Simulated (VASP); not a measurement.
# Hf2Zn5Ga3 in VASP: reference runs

Aim: a first look at Hf2Zn5Ga3 with PBE, on the cell as given.

Everything below comes from runs of VASP 6.6.1. Logs are shortened: lines on timing, memory, paths and dates and some standing lists are left out, and cuts for length are marked.

### 1 The cell of the first run

The cell holds a slab with vacuum, 10 atoms: a = 3.955 Å, b = 4.081 Å, c = 22.909 Å, α = 90.00°, β = 90.00°, γ = 90.00°.

### 2 Single point, PBE (the (1 0 0) slab of HfZn2Ga, cut from the database cell, not relaxed)

The input, INCAR:

```
PREC = Accurate
ENCUT = 520
EDIFF = 1E-7
ISMEAR = -1
SIGMA = 0.05
LREAL = False
LASPH = True
NELM = 60
ALGO = Normal
ISIF = 2
LWAVE = False
LCHARG = False
LDIPOL = True
IDIPOL = 3
DIPOL = 0.5 0.5 0.500
GGA = PE
NBANDS = 70
```

The input, KPOINTS:

```
Automatic mesh
0
Gamma
  7 7 1
```

The input, POSCAR:

```
Hf2Zn5Ga3
1.0
    3.9546483700      0.0000000000      0.0000000000
    0.0000000000      4.0805410400      0.0000000000
    0.0000000000      0.0000000000     22.9092967400
Zn Ga Hf
5 3 2
Direct
    0.5000000000      0.5000000000      0.3273780110
    0.0000000000      0.5000000000      0.4136890055
    0.5000000000      0.5000000000      0.5000000000
    0.0000000000      0.5000000000      0.5863109945
    0.5000000000      0.5000000000      0.6726219890
    0.0000000000      0.0000000000      0.3273780110
    0.0000000000      0.0000000000      0.5000000000
    0.0000000000      0.0000000000      0.6726219890
    0.5000000000      0.0000000000      0.4136890055
    0.5000000000      0.0000000000      0.5863109945
```

Potentials or basis: VASP PAW PBE potentials, release 64 (Zn, Ga_d, Hf_pv).

On the command line:

```console
$ cat potpaw_PBE.64/Zn/POTCAR potpaw_PBE.64/Ga_d/POTCAR potpaw_PBE.64/Hf_pv/POTCAR > POTCAR
$ mpirun -np 1 vasp_std > vasp.out
```

OUTCAR:

```text
PREC = Accurate
   ENCUT = 520
   EDIFF = 1E-7
   ISMEAR = -1
   LREAL = False
   LASPH = True
   NELM = 60
   ISIF = 2
   GGA = PE

 ion  position               nearest neighbor table
   1  0.500  0.500  0.327-   2 2.80   2 2.80   9 2.84   9 2.84   6 2.84   6 2.84   6 2.84   6 2.84

   2  0.000  0.500  0.414-   1 2.80   1 2.80   3 2.80   3 2.80   6 2.84   6 2.84   7 2.84   7 2.84
                             9 2.84   9 2.84   9 2.84   9 2.84
   3  0.500  0.500  0.500-   2 2.80   4 2.80   2 2.80   4 2.80   9 2.84  10 2.84   9 2.84  10 2.84
                             7 2.84   7 2.84   7 2.84   7 2.84
   4  0.000  0.500  0.586-   5 2.80   5 2.80   3 2.80   3 2.80   8 2.84   8 2.84   7 2.84   7 2.84
                            10 2.84  10 2.84  10 2.84  10 2.84
   5  0.500  0.500  0.673-   4 2.80   4 2.80  10 2.84  10 2.84   8 2.84   8 2.84   8 2.84   8 2.84

   6  0.000  0.000  0.327-   9 2.80   9 2.80   2 2.84   2 2.84   1 2.84   1 2.84   1 2.84   1 2.84

   7  0.000  0.000  0.500-   9 2.80  10 2.80   9 2.80  10 2.80   2 2.84   4 2.84   2 2.84   4 2.84
                             3 2.84   3 2.84   3 2.84   3 2.84
   8  0.000  0.000  0.673-  10 2.80  10 2.80   4 2.84   4 2.84   5 2.84   5 2.84   5 2.84   5 2.84

   9  0.500  0.000  0.414-   6 2.80   6 2.80   7 2.80   7 2.80   1 2.84   1 2.84   3 2.84   3 2.84
                             2 2.84   2 2.84   2 2.84   2 2.84
  10  0.500  0.000  0.586-   8 2.80   8 2.80   7 2.80   7 2.80   5 2.84   5 2.84   3 2.84   3 2.84
                             4 2.84   4 2.84   4 2.84   4 2.84

  LATTYP: Found a simple orthorhombic cell.
 ALAT       =     3.9546483700
 B/A-ratio  =     1.0318340996
 C/A-ratio  =     5.7930047369

  Lattice vectors:

 A1 = (   3.9546483700,   0.0000000000,   0.0000000000)
 A2 = (   0.0000000000,   4.0805410400,   0.0000000000)
 A3 = (   0.0000000000,   0.0000000000,  22.9092967400)

Analysis of symmetry for initial positions (statically):
=====================================================================
 Subroutine PRICEL returns:
 Original cell was already a primitive cell.

 Routine SETGRP: Setting up the symmetry group for a
 simple orthorhombic supercell.

 Subroutine GETGRP returns: Found  8 space group operations
 (whereof  8 operations were pure point group operations)
 out of a pool of  8 trial point group operations.

The static configuration has the point symmetry D_2h.

Analysis of symmetry for dynamics (positions and initial velocities):
=====================================================================
 Subroutine PRICEL returns:
 Original cell was already a primitive cell.

 Routine SETGRP: Setting up the symmetry group for a
 simple orthorhombic supercell.

 Subroutine GETGRP returns: Found  8 space group operations
 (whereof  8 operations were pure point group operations)
 out of a pool of  8 trial point group operations.

The dynamic configuration has the point symmetry D_2h.

 Subroutine INISYM returns: Found  8 space group operations
 (whereof  8 operations are pure point group operations),
 and found     1 'primitive' translations

----------------------------------------------------------------------------------------

                                     Primitive cell

  volume of cell :     369.6897

  direct lattice vectors                    reciprocal lattice vectors
     3.954648370  0.000000000  0.000000000     0.252866982  0.000000000  0.000000000
     0.000000000  4.080541040  0.000000000     0.000000000  0.245065542  0.000000000
     0.000000000  0.000000000 22.909296740     0.000000000  0.000000000  0.043650401

  length of vectors
     3.954648370  4.080541040 22.909296740     0.252866982  0.245065542  0.043650401

  position of ions in fractional coordinates (direct lattice)
     0.500000000  0.500000000  0.327378011
     0.000000000  0.500000000  0.413689005
     0.500000000  0.500000000  0.500000000
     0.000000000  0.500000000  0.586310995
     0.500000000  0.500000000  0.672621989
     0.000000000  0.000000000  0.327378011
     0.000000000  0.000000000  0.500000000
     0.000000000  0.000000000  0.672621989
     0.500000000  0.000000000  0.413689005
     0.500000000  0.000000000  0.586310995

  ion indices of the primitive-cell ions
   primitive index   ion index
                 1           1
                 2           2
                 3           3
                 4           4
                 5           5
                 6           6
                 7           7
                 8           8
                 9           9
                10          10

----------------------------------------------------------------------------------------

 KPOINTS: Automatic mesh

Automatic generation of k-mesh.
 Grid dimensions read from file:
 generate k-points for:    7    7    1

 Generating k-lattice:

  Cartesian coordinates                     Fractional coordinates (reciprocal lattice)
     0.036123855  0.000000000  0.000000000     0.142857143  0.000000000  0.000000000
     0.000000000  0.035009363  0.000000000     0.000000000  0.142857143  0.000000000
     0.000000000  0.000000000  0.043650401     0.000000000  0.000000000  1.000000000

  Length of vectors
     0.036123855  0.035009363  0.043650401

  Shift w.r.t. Gamma in fractional coordinates (k-lattice)
     0.000000000  0.000000000  0.000000000

 Subroutine IBZKPT returns following result:
 ===========================================

 Found     16 irreducible k-points:

 Following reciprocal coordinates:
            Coordinates               Weight
  0.000000  0.000000  0.000000      1.000000
  0.142857  0.000000  0.000000      2.000000
  0.285714  0.000000  0.000000      2.000000
  0.428571  0.000000  0.000000      2.000000
  0.000000  0.142857  0.000000      2.000000
  0.142857  0.142857  0.000000      4.000000
[... 8 lines left out ...]
  0.285714  0.428571  0.000000      4.000000
  0.428571  0.428571  0.000000      4.000000
   k-points           NKPTS =     16   k-points in BZ     NKDIM =     16   number of bands    NBANDS=     70
   number of dos      NEDOS =    301   number of ions     NIONS =     10
   total plane-waves  NPLWV = 162000
   dimension x,y,z NGX =    30 NGY =   30 NGZ =  180
   dimension x,y,z NGXF=    60 NGYF=   60 NGZF=  360
   ions per type =               5   3   2
   NGX,Y,Z   is equivalent  to a cutoff of  12.61, 12.22, 13.06 a.u.
   NGXF,Y,Z  is equivalent  to a cutoff of  25.22, 24.44, 26.12 a.u.
 SYSTEM =  unknown system
   PREC   = accura    normal or accurate (medium, high low for compatibility)
   ISTART =      0    job   : 0-new  1-cont  2-samecut
   ICHARG =      2    charge: 1-file 2-atom 10-const
   ISPIN  =      1    spin polarized calculation?
   LNONCOLLINEAR =      F non collinear calculations
   LSORBIT =      F    spin-orbit coupling
   LASPH  =      T    aspherical Exc in radial PAW
   ENCUT  =  520.0 eV  38.22 Ry    6.18 a.u.   7.35  7.59 42.60*2*pi/ulx,y,z
   NELM   =     60;   NELMIN=  2; NELMDL= -5     # of ELM steps
   EDIFF  = 0.1E-06   stopping-criterion for ELM
   LREAL  =      F    real-space projection
   EDIFFG = 0.1E-05   stopping-criterion for IOM
   NSW    =      0    number of steps for IOM
   IBRION =     -1    ionic relax: 0-MD 1-quasi-New 2-CG
   NFREE  =      0    steps in history (QN), initial steepest desc. (CG)
   ISIF   =      2    stress and relaxation
   ISYM   =      2    0-nonsym 1-usesym 2-fastsym
   POTIM  = 0.5000    time-step for ionic-motion
   TEBEG  =    0.0;   TEEND  =   0.0 temperature during run
   PSTRESS=    0.0 pullay stress
   NELECT =     119.0000    total number of electrons
   NUPDOWN=      -1.0000    fix difference up-down
   EMIN   =  10.00;   EMAX   =-10.00  energy-range for DOS
   EFERMI =   0.00;   METHOD = LEGACY
   ISMEAR =    -1;   SIGMA  =   0.05  broadening in eV -4-tet -1-fermi 0-gaus
   EFERMI_NEDOS =   21; number of points for ismear=-14 and -15
   IALGO  =     38    algorithm
   IMIX   =      4    mixing-type and parameters
     AMIX     =   0.40;   BMIX     =  1.00
     AMIX_MAG =   1.60;   BMIX_MAG =  1.00
  volume/ion in A,a.u.               =      36.97       249.48
  Fermi-wavevector in a.u.,A,eV,Ry     =   1.121962  2.120200 17.126987  1.258798
  Thomas-Fermi vector in A             =   2.258619
   LORBIT       =      0    0 simple, 1 ext, 2 COOP (PROOUT), +10 PAW based schemes
   GGA     = PE    functional components
   LHFCALC =     F    Hartree Fock is set to
   AEXX    =    0.0000 exact exchange contribution
   IVDW    =     0    specifies the selected vdW correction
   LEPSILON=     F    determine dielectric tensor
   LRPA    =     F    only Hartree local field effects (RPA)
 non-spin polarized calculation
  energy-cutoff  :      520.00
  volume of cell :      369.69
 maximum number of plane-waves:     10031
 NGX is ok and might be reduce to    30
   NGX = 15   NGY = 15   NGZ = 85

 number of electron     119.0000035 magnetization

 dipolmoment           0.000000      0.000000     -0.000000 electrons x Angstroem

 Free energy of the ion-electron system (eV)
  ---------------------------------------------------
  ext. energy  EPLUGINS =         0.00000000
  ---------------------------------------------------
  free energy    TOTEN  =       -34.37543825 eV

  energy without entropy =      -34.30918033  energy(sigma->0) =      -34.34230929

 E-fermi :  -0.2529     XC(G=0):  -5.9472

 val. band max:       -0.2634545271   @ k =   0.1429   0.4286   0.0000
 cond. band min:      -0.2436837387   @ k =   0.1429   0.4286   0.0000
 fundamental gap:      0.0197707884
 Fermi energy:        -0.2528623481

 k-point     1 :       0.0000    0.0000    0.0000
  band No.  band energies     occupation
      1     -30.9005      2.00000
      2     -30.8719      2.00000
      3     -30.8319      2.00000
      4     -30.8306      2.00000
      5     -30.8194      2.00000
      6     -30.8183      2.00000
[... 62 lines left out ...]
     69       3.3603      0.00000
     70       3.8490      0.00000

 k-point     2 :       0.1429    0.0000    0.0000
  band No.  band energies     occupation
      1     -30.8991      2.00000
      2     -30.8712      2.00000
      3     -30.8314      2.00000
      4     -30.8301      2.00000
      5     -30.8300      2.00000
      6     -30.8282      2.00000
[... 62 lines left out ...]
     69       3.2429      0.00000
     70       3.6318      0.00000

 k-point     3 :       0.2857    0.0000    0.0000
  band No.  band energies     occupation
      1     -30.8959      2.00000
      2     -30.8695      2.00000
      3     -30.8538      2.00000
      4     -30.8505      2.00000
      5     -30.8303      2.00000
      6     -30.8289      2.00000
[... 938 lines left out ...]
     69       2.9153      0.00000
     70       3.3940      0.00000

 k-point    16 :       0.4286    0.4286    0.0000
  band No.  band energies     occupation
      1     -30.8890      2.00000
      2     -30.8675      2.00000
      3     -30.8658      2.00000
      4     -30.8630      2.00000
      5     -30.8619      2.00000
      6     -30.8583      2.00000
[... 62 lines left out ...]
     69       2.9786      0.00000
     70       3.0772      0.00000

------------------------ aborting loop because EDIFF is reached ----------------------------------------

 vacuum level on the upper side and lower side of the slab       (xc-potential included)        -0.111        -0.111

  FORCE on cell =-STRESS in cart. coord.  units (eV):
  Direction    XX          YY          ZZ          XY          YZ          ZX
  --------------------------------------------------------------------------------------
  -------------------------------------------------------------------------------------
  Total        2.4007799      1.2891988      1.9144374      0.0000000      0.0000000      0.0000000
  in kB       10.4046037      5.5871855      8.2968715      0.0000000      0.0000000      0.0000000
  external PRESSURE =       8.0962202 kB  Pullay stress =       0.0000000 kB

 VOLUME and BASIS-vectors are now :
 -----------------------------------------------------------------------------
  energy-cutoff  :      520.00
  volume of cell :      369.69
      direct lattice vectors                 reciprocal lattice vectors
     3.954648370  0.000000000  0.000000000     0.252866982  0.000000000  0.000000000
     0.000000000  4.080541040  0.000000000     0.000000000  0.245065542  0.000000000
     0.000000000  0.000000000 22.909296740     0.000000000  0.000000000  0.043650401

 POSITION                                       TOTAL-FORCE (eV/Angst)
 -----------------------------------------------------------------------------------
      1.97732      2.04027      7.50000        -0.000000      0.000000     -0.020896
      0.00000      2.04027      9.47732        -0.000000      0.000000     -0.028973
      1.97732      2.04027     11.45465        -0.000000      0.000000      0.000000
      0.00000      2.04027     13.43197        -0.000000     -0.000000      0.028973
      1.97732      2.04027     15.40930         0.000000      0.000000      0.020896
      0.00000      0.00000      7.50000        -0.000000     -0.000000     -0.176963
      0.00000      0.00000     11.45465        -0.000000      0.000000      0.000000
      0.00000      0.00000     15.40930        -0.000000      0.000000      0.176963
      1.97732      0.00000      9.47732         0.000000      0.000000     -0.065354
      1.97732      0.00000     13.43197        -0.000000      0.000000      0.065354
 -----------------------------------------------------------------------------------
    total drift:                                0.000000     -0.000000      0.000000

  FREE ENERGIE OF THE ION-ELECTRON SYSTEM (eV)
  ---------------------------------------------------
  free  energy   TOTEN  =       -34.3754382460 eV

  energy  without entropy=      -34.3091803252  energy(sigma->0) =      -34.34230929

 vacuum level on the upper side and lower side of the slab         3.865         3.865
```

Run time: 23 min. Hardware: 1 thread of Intel Xeon Platinum 8375C at 2.90GHz (Ice Lake), shared host; peak memory 0.62 GiB.

Results:

* Free energy: -34.3754 eV
* Largest force: 0.177 eV/Å
* Band gap on the k mesh: none (metal or under the smearing width)

Forces in eV/Å, atoms in the order of the input:
```
Zn   0.000  0.000 -0.021
Zn   0.000  0.000 -0.029
Zn   0.000  0.000  0.000
Zn   0.000  0.000  0.029
Zn   0.000  0.000  0.021
Ga   0.000  0.000 -0.177
Ga   0.000  0.000  0.000
Ga   0.000  0.000  0.177
Hf   0.000  0.000 -0.065
Hf   0.000  0.000  0.065
```
